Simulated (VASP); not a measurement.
CuI (Marshite), 2 atoms in the cell. The structure is cubic, space group F-43m (No. 216). The conventional cell has a = 6.063 Å, b = 6.063 Å, c = 6.063 Å, α = 90.00°, β = 90.00°, γ = 90.00°. I (site symmetry -43m) has 4 Cu at 2.63 Å as nearest neighbours. Around Cu (site symmetry -43m) lie 4 I at 2.63 Å. 

```yaml
Program: VASP 6.6.1
Task: optics ip
Functional: PBE
Potentials_or_basis: VASP PAW PBE potentials, release 64 (I, Cu)
Cutoff: 340 eV
k_mesh: 8 × 8 × 8
Occupations: gaussian, width 0.02 eV
Spin: no spin polarisation
Window: 12
Valence_sp: 8
Range_from: the density of valence electrons
Further_INCAR_settings: ALGO = Normal; EDIFF = 1e-07; NBANDS = 25
```

Potentials or basis: VASP PAW PBE potentials, release 64 (I, Cu).

Run with:

```console
$ cat potpaw_PBE.64/I/POTCAR potpaw_PBE.64/Cu/POTCAR > POTCAR
$ mpirun -np 4 vasp_std > vasp.out
```

Hardware: 4 MPI ranks on AMD EPYC 9R45 96-Core Processor (Zen 5) (shared host).

Question: How long does it take, and how much memory?

Answer: Run time: 10 s on 4 MPI ranks on AMD EPYC 9R45 96-Core Processor (Zen 5) (shared host), peak memory 0.16 GiB a rank. Counts: scf iterations 14, k points 29.
